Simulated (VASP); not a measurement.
**BaF2 (Frankdicksonite): F into a neighbouring F vacancy**

Wanted: the minimum-energy path in BaF2 (Frankdicksonite) for this move: F into a neighbouring F vacancy. The start is a cell from a database of measured crystal structures.

Calculated with VASP 6.6.1; PBEsol; plane waves and PAW (Ba_sv, F).

## (1) The host crystal

The structure is cubic, space group Fm-3m (No. 225). The conventional cell has a = 6.200 Å, b = 6.200 Å, c = 6.200 Å, α = 90.00°, β = 90.00°, γ = 90.00°. Nearest to Ba lie 8 F at 2.68 Å. Nearest to F lie 4 Ba at 2.68 Å. Farther neighbours and most contacts between anions are not listed.

## (2) Relax the host

The later steps need the crystal at this functional's own lattice; a raised cutoff keeps the stress reliable while the cell changes.

The input, INCAR:

```
SYSTEM = BaF2
PREC = Accurate
ENCUT = 520
EDIFF = 1E-06
NELM = 120
ISMEAR = 0
SIGMA = 0.1
LREAL = .FALSE.
ALGO = Normal
GGA = PS
NBANDS = 18
LORBIT = 11
LWAVE = .FALSE.
LCHARG = .FALSE.
KPAR = 6
IBRION = 2
NSW = 40
ISIF = 3
EDIFFG = -0.02
POTIM = 0.4
```

The input, POSCAR:

```
BaF2
1.0
    0.0000000000      3.1000500000      3.1000500000
    3.1000500000      0.0000000000      3.1000500000
    3.1000500000      3.1000500000      0.0000000000
Ba F
1 2
Direct
    0.0000000000      0.0000000000      0.0000000000
    0.7500000000      0.7500000000      0.7500000000
    0.2500000000      0.2500000000      0.2500000000
```

The input, KPOINTS:

```
Automatic mesh
0
Gamma
5 5 5
0 0 0
```

The projector-augmented-wave data sets are Ba_sv and F (PBE family, release 64).

Command:

```sh
mpirun -np 6 vasp_std
```

The program printed:

```text
[banner, memory and clock lines left out]
running    6 mpi-ranks, on    1 nodes
 distrk:  each k-point on    1 cores,    6 groups
 distr:  one band on    1 cores,    1 groups

 POSCAR found type information on POSCAR BaF
 POSCAR found :  2 types and       3 ions
|                                                                             |
|           W    W    AA    RRRRR   N    N  II  N    N   GGGG   !!!           |
|           W    W   A  A   R    R  NN   N  II  NN   N  G    G  !!!           |
|           W    W  A    A  R    R  N N  N  II  N N  N  G       !!!           |
|           W WW W  AAAAAA  RRRRR   N  N N  II  N  N N  G  GGG   !            |
|           WW  WW  A    A  R   R   N   NN  II  N   NN  G    G                |
|           W    W  A    A  R    R  N    N  II  N    N   GGGG   !!!           |
|                                                                             |
|     For optimal performance we recommend to set                             |
|       NCORE = 2 up to number-of-cores-per-socket                            |
|     NCORE specifies how many cores store one orbital (NPAR=cpu/NCORE).      |
|     This setting can greatly improve the performance of VASP for DFT.       |
|     The default, NCORE=1 might be grossly inefficient on modern             |
|     multi-core architectures or massively parallel machines. Do your        |
|     Unfortunately you need to use the default for GW and RPA                |
|     calculations (for HF NCORE is supported but not extensively tested      |
|     yet).                                                                   |
|                                                                             |

|                                                                             |
|               ----> ADVICE to this user running VASP <----                  |
|                                                                             |
|     You enforced a specific xc type in the INCAR file but a different       |
|     [... a line on the potential file left out ...]
|     I HOPE YOU KNOW WHAT YOU ARE DOING!                                     |
|                                                                             |

 LDA part: xc-table for (Slater+PW92), standard interpolation
 POSCAR, INCAR and KPOINTS ok, starting setup
 FFT: planning ... GRIDC
 FFT: planning ... GRID_SOFT
 FFT: planning ... GRID
 WAVECAR not read
 entering main loop
       N       E                     dE             d eps       ncg     rms          rms(c)
DAV:   1     0.145979744614E+03    0.14598E+03   -0.13234E+04   360   0.125E+03
DAV:   2    -0.117067108506E+02   -0.15769E+03   -0.15410E+03   460   0.269E+02
DAV:   3    -0.190226614499E+02   -0.73160E+01   -0.72925E+01   412   0.597E+01
DAV:   4    -0.191542312567E+02   -0.13157E+00   -0.13145E+00   476   0.777E+00
DAV:   5    -0.191587410529E+02   -0.45098E-02   -0.45086E-02   424   0.107E+00    0.795E+00
DAV:   6    -0.176511548456E+02    0.15076E+01   -0.67934E+00   374   0.200E+01    0.430E+00
DAV:   7    -0.176258690984E+02    0.25286E-01   -0.24854E-01   400   0.401E+00    0.217E+00
DAV:   8    -0.176309505732E+02   -0.50815E-02   -0.49840E-02   454   0.239E+00    0.268E-01
DAV:   9    -0.176379297751E+02   -0.69792E-02   -0.10016E-02   406   0.665E-01    0.137E-01
DAV:  10    -0.176412889621E+02   -0.33592E-02   -0.46114E-03   380   0.393E-01    0.386E-02
DAV:  11    -0.176412784149E+02    0.10547E-04   -0.12240E-04   418   0.859E-02    0.183E-02
DAV:  12    -0.176413204625E+02   -0.42048E-04   -0.76508E-05   376   0.518E-02    0.418E-03
DAV:  13    -0.176413205266E+02   -0.64168E-07   -0.75238E-07   438   0.576E-03
   1 F= -.17641321E+02 E0= -.17641321E+02  d E =-.176413E+02
 curvature:   0.00 expect dE= 0.000E+00 dE for cont linesearch  0.000E+00
 trial: gam= 0.00000 g(F)=  0.384E-49 g(S)=  0.225E-02 ort = 0.000E+00 (trialstep = 0.100E+01)
 search vector abs. value=  0.225E-02
 bond charge predicted
       N       E                     dE             d eps       ncg     rms          rms(c)
DAV:   1    -0.176625850169E+02   -0.21265E-01   -0.40410E-01   364   0.528E+00    0.113E+00
DAV:   2    -0.176443539645E+02    0.18231E-01   -0.92388E-02   368   0.219E+00    0.196E-01
DAV:   3    -0.176429063803E+02    0.14476E-02   -0.33082E-03   420   0.476E-01    0.110E-01
DAV:   4    -0.176425301318E+02    0.37625E-03   -0.17576E-03   506   0.261E-01    0.321E-02
DAV:   5    -0.176425468556E+02   -0.16724E-04   -0.53585E-05   420   0.519E-02    0.187E-02
DAV:   6    -0.176425697607E+02   -0.22905E-04   -0.17535E-05   380   0.330E-02    0.630E-03
DAV:   7    -0.176425689880E+02    0.77271E-06   -0.13945E-06   398   0.881E-03
   2 F= -.17642569E+02 E0= -.17642569E+02  d E =-.124846E-02
 trial-energy change:   -0.001248  1 .order   -0.001241   -0.002251   -0.000230
 step:   1.1109(harm=  1.1138)  dis= 0.00000  next Energy=   -17.642582 (dE=-0.126E-02)
 reached required accuracy - stopping structural energy minimisation
```

Elapsed: 19 s, on 6 MPI ranks of AMD EPYC 7R43, shared host; peak memory 1.1 GiB.

Lines that name or quote the potential files are left out of all logs, and their timing lines are given in words.

Parts of OUTCAR (step 2):

```text
ion  position               nearest neighbor table
   1  0.000  0.000  0.000-   2 2.68   2 2.68   2 2.68   3 2.68   3 2.68   3 2.68   2 2.68   3 2.68

  LATTYP: Found a face centered cubic cell.
 ALAT       =     6.2001000000

 Subroutine GETGRP returns: Found 48 space group operations
 (whereof 48 operations were pure point group operations)

The static configuration has the point symmetry O_h .

 Found     10 irreducible k-points:

   k-points           NKPTS =     10   k-points in BZ     NKDIM =     10   number of bands    NBANDS=     18

   dimension x,y,z NGX =    36 NGY =   36 NGZ =   36
   dimension x,y,z NGXF=    72 NGYF=   72 NGZF=   72

   ENCUT  =  520.0 eV  38.22 Ry    6.18 a.u.   8.15  8.15  8.15*2*pi/ulx,y,z

   NELECT =      24.0000    total number of electrons

 k-points in reciprocal lattice and weights: Automatic mesh
   0.00000000  0.00000000  0.00000000       0.008
   0.20000000  0.00000000  0.00000000       0.064
   0.40000000  0.00000000  0.00000000       0.064
   0.20000000  0.20000000  0.00000000       0.048
   0.40000000  0.20000000  0.00000000       0.192
  -0.40000000  0.20000000  0.00000000       0.192
  -0.20000000  0.20000000  0.00000000       0.096
   0.40000000  0.40000000  0.00000000       0.048
  -0.40000000  0.40000000  0.00000000       0.096
  -0.40000000  0.40000000  0.20000000       0.192

 average (electrostatic) potential at core
       1 -36.8713       2 -77.4481       3 -77.4481

 E-fermi :  -1.6050

 k-point     1 :       0.0000    0.0000    0.0000
  band No.  band energies     occupation
    ...
      8      -3.7098      2.00000
      9      -3.7098      2.00000
     10      -2.2359      2.00000
     11      -2.2359      2.00000
     12      -2.2359      2.00000
     13       4.5146      0.00000
     14       6.9889      0.00000
     15       6.9889      0.00000
     16       9.2481      0.00000
     17       9.2481      0.00000
    ...

 k-point     2 :       0.2000    0.0000    0.0000
  band No.  band energies     occupation
    ...
      8      -3.5495      2.00000
      9      -3.3024      2.00000
     10      -2.4897      2.00000
     11      -2.2847      2.00000
     12      -2.2847      2.00000
     13       5.3462      0.00000
     14       6.9779      0.00000
     15       6.9779      0.00000
     16       8.8132      0.00000
     17       9.2861      0.00000
    ...

 k-point     3 :       0.4000    0.0000    0.0000
  band No.  band energies     occupation
    ...
      8      -3.3231      2.00000
      9      -2.8076      2.00000
     10      -2.6226      2.00000
     11      -2.3225      2.00000
     12      -2.3225      2.00000
     13       6.5938      0.00000
     14       6.9951      0.00000
     15       6.9951      0.00000
     16       7.9231      0.00000
     17       9.4085      0.00000
    ...

  Total       -0.0246752     -0.0246752     -0.0246752     -0.0000000     -0.0000000     -0.0000000
  in kB       -0.6697144     -0.6697144     -0.6697144     -0.0000000     -0.0000000     -0.0000000
  external PRESSURE =      -0.6697144 kB  Pullay stress =       0.0000000 kB

  energy-cutoff  :      520.00
  volume of cell :       59.03
      direct lattice vectors                 reciprocal lattice vectors
    -0.000000000  3.090418197  3.090418197    -0.161790401  0.161790401  0.161790401
     3.090418197  0.000000000  3.090418197     0.161790401 -0.161790401  0.161790401
     3.090418197  3.090418197  0.000000000     0.161790401  0.161790401 -0.161790401

 POSITION                                       TOTAL-FORCE (eV/Angst)
 -----------------------------------------------------------------------------------
      3.09042      3.09042      0.00000         0.000000      0.000000      0.000000
      4.63563      4.63563      4.63563         0.000000      0.000000      0.000000
      1.54521      1.54521      1.54521        -0.000000     -0.000000     -0.000000
 -----------------------------------------------------------------------------------
    total drift:                                0.000000      0.000000      0.000000

  FREE ENERGIE OF THE ION-ELECTRON SYSTEM (eV)
  ---------------------------------------------------
  free  energy   TOTEN  =       -17.6425689880 eV

  energy  without entropy=      -17.6425689880  energy(sigma->0) =      -17.64256899

 reached required accuracy - stopping structural energy minimisation

 total charge
# of ion       s       p       d       tot
------------------------------------------
    1        1.994   5.636   0.241   7.872
    2        1.732   4.348   0.000   6.080
    3        1.732   4.348   0.000   6.080
--------------------------------------------------
tot          5.458  14.332   0.241  20.031

[... 3 further parts left out ...]
```

CONTCAR:

```
BaF2
   1.00000000000000
    -0.0000000000000000    3.0904181968487907    3.0904181968487907
     3.0904181968487903    0.0000000000000000    3.0904181968487907
     3.0904181968487903    3.0904181968487907    0.0000000000000000
  Ba              F
     1     2
Direct
     0.0000000000000000    0.0000000000000000    1.0000000000000000
     0.7500000000000000    0.7500000000000000    0.7500000000000000
     0.2500000000000000    0.2500000000000000    0.2500000000000000
```

The gap is read on the k-mesh alone, so it is an upper bound where the band edges lie off the mesh. Harder data sets than Ba_sv exist (the GW ones), and pressures, volumes and forces can shift noticeably with them. The PAW data sets were made with PBE, which is usual practice but a small mismatch for other functionals. The run keeps the 48 symmetry operations of its start, so it cannot find a distortion of lower symmetry.

Step by step:

```tsv
step	energy less that of the first step (eV)	largest force (eV/Å)	pressure (GPa)	volume (Å³)
1	0.0000	0.0000	-0.65	59.58
2	-0.0012	0.0000	-0.07	59.03
```

```tsv
conventional cell, symmetrised	before	after	change
a (Å)	6.200	6.181	-0.3 %
b (Å)	6.200	6.181	-0.3 %
c (Å)	6.200	6.181	-0.3 %
volume (Å³/atom)	19.86	19.68	-0.9 %
```

Final coordinates:

```xyz
3
Lattice="0.0000 3.0904 3.0904 3.0904 0.0000 3.0904 3.0904 3.0904 0.0000" Properties=species:S:1:pos:R:3 pbc="T T T"
Ba    0.0000    0.0000    0.0000
F     4.6356    4.6356    4.6356
F     1.5452    1.5452    1.5452
```

A gap read on the k-mesh alone can miss the band edges.

Numbers from this step:

```
electronic cycles              : 20
electrons                      : 24
free energy (TOTEN)            : -17.64 eV
Fermi energy                   : -1.605 eV
metallic                       : no
gap on the k-mesh              : 6.666 eV
least direct gap on the k-mesh : 6.750 eV
```

The run ended after 2 ionic steps, 0.001 eV below its first step, once forces and stress met EDIFFG = -0.02.

[end of part 1 of 5]

[Lines on the potential files, build, host, timing and source positions are cut from VASP's logs without a mark.]

[Logs are printed without paths, hosts, clocks, repeated set-up lines and the standing remarks that a program may print on its own settings, such as how far it seeks lower states.]

[Hosts, paths, dates, database ids (printed as entryN), source tags and the programs' standing remarks are cut or masked in the printed files.]

[Runs that stopped without an error message from VASP are left out.]
